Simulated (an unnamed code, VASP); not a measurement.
# SiO2 (Quartz) in two plane-wave programs, part 2 of 2

One calculation is typed for both programs; each brings its own data sets. How far apart do they land? The cell is taken from a series of runs on this material, whose earlier steps may have relaxed, scaled, displaced or heated it; both programs get it as it stands.

VASP 6.6.1 and the unnamed code.

So far: Set-up; VASP: dielectric response, PBEsol.

## 3. The unnamed code: dielectric response, PBEsol

Level of this step: the unnamed code beside VASP: Kohn-Sham DFT, plane waves, PBEsol (unnamed code).

The unnamed code runs on its default PAW (the set named soft_2) files.

The same cell, functional and mesh now go to the unnamed code, which takes its cutoff from its data sets.

The input, input.yaml:

```yaml
crystal:
  lattice:
    - [4.9474699601, 0.0, 0.0]
    - [-2.47373498, 4.2846346699, 0.0]
    - [0.0, 0.0, 5.4408952938]
  atoms:
    - { symbol: Si, position: [0.4703013547, 0.4703013547, 0.0] }
    - { symbol: Si, position: [0.0, 0.5296986453, 0.6666666667] }
    - { symbol: Si, position: [0.5296986453, 0.0, 0.3333333333] }
    - { symbol: O, position: [0.8545142369, 0.2670215116, 0.4521366131] }
    - { symbol: O, position: [0.7329784884, 0.5874927253, 0.7854699465] }
    - { symbol: O, position: [0.4125072747, 0.1454857631, 0.1188032798] }
    - { symbol: O, position: [0.2670215116, 0.8545142369, 0.5478633869] }
    - { symbol: O, position: [0.5874927253, 0.7329784884, 0.2145300535] }
    - { symbol: O, position: [0.1454857631, 0.4125072747, 0.8811967202] }
kpoints:
  mp_grid: { grid: [5, 5, 4] }
scf:
  occupations: { method: fixed }
hamiltonian:
  xc: pbesol
  pseudopotentials: { kind: paw }
dielectric: {}
```

Launch:

```sh
$ dft run input.yaml --threads 8 --pin off --max-ram 16384MiB --backend cpu --events-out ev --progress --plain --runs-dir out
```

Numbers of over 12 decimals in the logs are rounded to 6 here.

The log of the run:

```text
Engine: dft, aarch64-unknown-linux-gnu
Pseudopotentials: kind: paw
Pseudopotential: Si, paw, valence charge 4, recommended cutoff 420 eV (normal), Si.paw
Pseudopotential: O, paw, valence charge 6, recommended cutoff 420 eV (normal), O.paw
Functional definition: PBEsol
  exchange = pbesol_x
  correlation = pbesol_c
Crystal: 9 atoms, lattice volume = 115.337 Å³
Basis set: ecut = 420 eV, 2221 PW (Γ), exchange–correlation on 72×72×96 points (8 copies of the dense FFT grid, shifted against one another)
Bands: 33, of which v1, the nominal top of the filled ones, is band 24 counted from 1 (23 counted from 0)
Symmetry: 6 space group operations
k-points: 51 of 100 (irreducible under 1 space group operation, time reversal used)
Non-local potential: Si, projectors of the file, l = 0: 2, l = 1: 2, l = 2: 2
Non-local potential: O, projectors of the file, l = 0: 2, l = 1: 2, l = 2: 1
PAW form: soft (Blöchl's): semilocal exchange-correlation on the pseudo side does not see the compensation charge
PAW frozen core: Si, regenerated for the run's functional, and the local potential with it (the file was generated under x = pbe(κ = 0.804, μ = 0.219515), c = pbe(β = 0.066725))
PAW frozen core: O, regenerated for the run's functional, and the local potential with it (the file was generated under x = pbe(κ = 0.804, μ = 0.219515), c = pbe(β = 0.066725))
PAW one-centre angular grid: Si, 110 points (default); XC on 64 Gauss nodes
PAW one-centre angular grid: O, 110 points (default); XC on 64 Gauss nodes
Initial density: superposition of atomic densities (neutral atoms: chi_scale 0, normalization atom), corrected by the library's trained network
Initial wavefunctions: pseudopotential atomic-orbital guess
Functional: x = pbesol(κ = 0.804, μ = 0.123457), c = pbesol(β = 0.046)
SCF iter   1: F=—  HF=-5239.878300 eV  |F-HF|=—  |Δ(HF+E_count)|=         —  Δρ=1.22e-2  dr2=1.31e-1  ethr=1.77e-3  ⟨swp⟩=4.9  Hψ=7672  notcnv=0  defer=326
preconditioner: auto → Resta (q_TF=auto, 2.357 Å⁻¹)  ε∞=3.1  [insulator: Δε(μ)=5.621 eV  Ē_g=16.608 eV  n_scr=22 (ndim 8)  ℏωp=24.0 eV  f_vac=0.116  ε∞_Penn≈3.1]
SCF iter   2: F=—  HF=-5239.840985 eV  |F-HF|=—  |Δ(HF+E_count)|=   3.73e-2  Δρ=1.69e-3  dr2=1.23e-3  ethr=2.73e-4  ⟨swp⟩=2.0  Hψ=3027  notcnv=0  defer=349
SCF iter   3: F=—  HF=-5239.841322 eV  |F-HF|=—  |Δ(HF+E_count)|=   3.37e-4  Δρ=7.61e-4  dr2=4.46e-4  ethr=2.57e-6  ⟨swp⟩=2.0  Hψ=2589  notcnv=0  defer=356
SCF iter   4: F=—  HF=-5239.841570 eV  |F-HF|=—  |Δ(HF+E_count)|=   2.49e-4  Δρ=1.48e-4  dr2=2.60e-5  ethr=9.28e-7  ⟨swp⟩=2.0  Hψ=2289  notcnv=0  defer=356
SCF iter   5: F=—  HF=-5239.841603 eV  |F-HF|=—  |Δ(HF+E_count)|=   3.25e-5  Δρ=2.20e-5  dr2=8.54e-7  ethr=5.41e-8  ⟨swp⟩=2.7  Hψ=3099  notcnv=0  defer=244
SCF iter   6: F=—  HF=-5239.841604 eV  |F-HF|=—  |Δ(HF+E_count)|=   8.40e-7  Δρ=3.62e-6  dr2=1.51e-8  ethr=1.78e-9  ⟨swp⟩=2.0  Hψ=2732  notcnv=0  defer=136
SCF iter   7: F=—  HF=-5239.841604 eV  |F-HF|=—  |Δ(HF+E_count)|=   5.50e-8  Δρ=1.01e-6  dr2=1.07e-9  ethr=3.14e-11  ⟨swp⟩=2.0  Hψ=2780  notcnv=0  defer=137
SCF iter   8: F=-5239.841604 eV  HF=-5239.841604 eV  |F-HF|=4.55e-11  |Δ(HF+E_count)|=   3.41e-9  Δρ=1.38e-7  dr2=1.81e-11  ethr=1.00e-12  ⟨swp⟩=12.4  Hψ=7851  notcnv=0
SCF 1 converged in 8 iterations: F = -5239.841604 eV  dr2 = 1.81e-11
  greatest PAW one-centre occupation: 0.861 electrons in one spin orbital (limit 2), on the O atom at site 6 (counted from 0), in its partial waves of l = 0
NSCF: frozen V_eff on 8 k-points
DFPT response loops at Γ: preconditioner auto → none (the input reference at scf.mixing.eps_inf says where Resta's filter doesn't serve); β = 0.50; Broyden in place of MSR1
SCF converged after 8 iterations
Free energy (F): -5239.841604 eV
Harris-Foulkes:  -5239.841604 eV  (|F-HF|=4.55e-11)
Internal energy: -5239.841604 eV  (E = F + TS)
E sigma→0 (E₀):  -5239.841604 eV
Fermi energy:    2.267868 eV
--- Per-component energies (eV) ---
  E_band       = -215.402082
  E_kinetic    = 1202.292139
  E_local      = -2959.506416  (includes V_loc(G=0)·N_el)
  E_nonlocal   = 362.863409
  E_hartree    = 1057.094869
  E_xc         = -604.457607
  E_vxc        = -705.764335  (∫ρ·V_xc dr)
  E_paw        = -2417.621947  (= ΣΔE_a)
  E_vpaw       = -229.492229  (= ΣTr[D̂ρ^β])
  E_aug_tail   = 0.015584  (compensation charges beyond the density's cutoff)
  E_ewald      = -1880.828044
  E_core_change = 0.306409  (= ΣΔE_core)
  E_smearing   = -0.000000  (= −TS)
  E_closure    = 0.000000  (closes the sum)
  Σ components = -5239.841604   (vs F -5239.841604, Δ=0.00e0)
--- Band table (eV; the first three rows and the last of 51) ---
  k-point 0: bands = [... 20 lower, 1.2752, 1.5922, 1.9665, 1.9665, 8.0009, 11.3368, 11.3368, 11.7865, ... 5 higher]
  k-point 1: bands = [... 20 lower, 1.2013, 1.7429, 2.0569, 2.1807, 8.6001, 11.1945, 11.2335, 11.2946, ... 5 higher]
  k-point 2: bands = [... 20 lower, 1.0710, 2.0602, 2.0602, 2.1907, 9.9491, 9.9491, 11.0891, 11.7750, ... 5 higher]
  k-point 50: bands = [... 20 lower, 1.3471, 1.5057, 1.8909, 2.1696, 9.8671, 11.2430, 11.6371, 11.9246, ... 5 higher]
--- Dielectric response (ions clamped): 2 representative field directions + reference, on 51 of 100 k-points (Σ response iterations 18) ---
  k mesh reduced under 1 symmetry operation, with k and −k counted as one. Each operation leaves every solved perturbation unchanged. A smaller set is not considered because the run solves the response to a homogeneous field
  ε∞ (high-frequency dielectric tensor):
        2.486386     0.000000     0.000000
        0.000000     2.486386     0.000000
        0.000000     0.000000     2.519116
  Born effective charges Z* (e; rows j = field, columns β = displacement):
    site 0:
         3.49925   -0.29347   -0.26942
        -0.29347    3.16038    0.15555
         0.23184   -0.13385    3.44865
    site 1:
         3.49925    0.29347    0.26942
         0.29347    3.16038    0.15555
        -0.23184   -0.13385    3.44865
    site 2:
         2.99095    0.00000   -0.00000
         0.00000    3.66868   -0.31110
         0.00000    0.26770    3.44865
    site 3:
        -1.30823   -0.53278   -0.35078
        -0.48068   -2.02158   -0.73831
        -0.29027   -0.77774   -1.72432
    site 4:
        -2.28208   -0.08157    0.81478
        -0.02947   -1.04773    0.06537
         0.81868    0.13749   -1.72432
    site 5:
        -1.40440    0.53620   -0.46400
         0.58830   -1.92541    0.67294
        -0.52841    0.64025   -1.72432
    site 6:
        -1.40440   -0.53620    0.46400
        -0.58830   -1.92541    0.67294
         0.52841    0.64025   -1.72432
    site 7:
        -1.30823    0.53278    0.35078
         0.48068   -2.02158   -0.73831
         0.29027   -0.77774   -1.72432
    site 8:
        -2.28208    0.08157   -0.81478
         0.02947   -1.04773    0.06537
        -0.81868    0.13749   -1.72432
  Z* charge neutrality: 9.767e-6 e pre-enforcement
  k-mesh period / interband length: 21.8 Å / 0.98 Å = 22.27 at k = (0.0000, 0.0000, 0.0000), direct gap 6.034 eV — 14 or more, which is no proof of convergence
```

It took 18 s on 8 threads of Arm Neoverse V1, shared host; peak memory 1 GiB.

Reading the cycles: dr2 is the Hartree energy of the density residual (eV), the measure of convergence; HF is the Harris–Foulkes estimate of the energy, which meets the free energy F at convergence.

## 4. Differences

Known differences besides the potentials themselves: fixed occupations in the unnamed code, narrow Gaussian smearing in VASP; the cutoff is 420 eV in the unnamed code and 520 eV in VASP; the unnamed code makes its cores anew for this functional, VASP keeps those of its PBE data sets. Total energies have different zeros and are not compared.

Compared:

```
quantity  unnamed  VASP  difference
   ε∞ xx    2.49  2.47     +0.46 %
   ε∞ yy    2.49  2.47     +0.46 %
   ε∞ zz    2.52  2.51     +0.48 %
```

## 5. Results

| Property | Result |
| --- | --- |
| difference in ε∞ zz (dielectric response, PBEsol) | 0.48 % |

**Reading.** The difference in ε∞ zz is 0.48 % (dielectric response, PBEsol), within the 5 % picked in this series as the mark of a large difference. How closely two codes agree says nothing of how well the functional describes the real material.

[Lines on the potential files, build, host, timing and source positions are cut from VASP's logs without a mark.]

[Logs are printed without paths, hosts, clocks, repeated set-up lines and the standing remarks that a program may print on its own settings, such as how far it seeks lower states.]

[Hosts, paths, dates, database ids (printed as entryN), source tags and the programs' standing remarks are cut or masked in the printed files.]

[VASP runs that did not converge can be left out without a line of their own.]
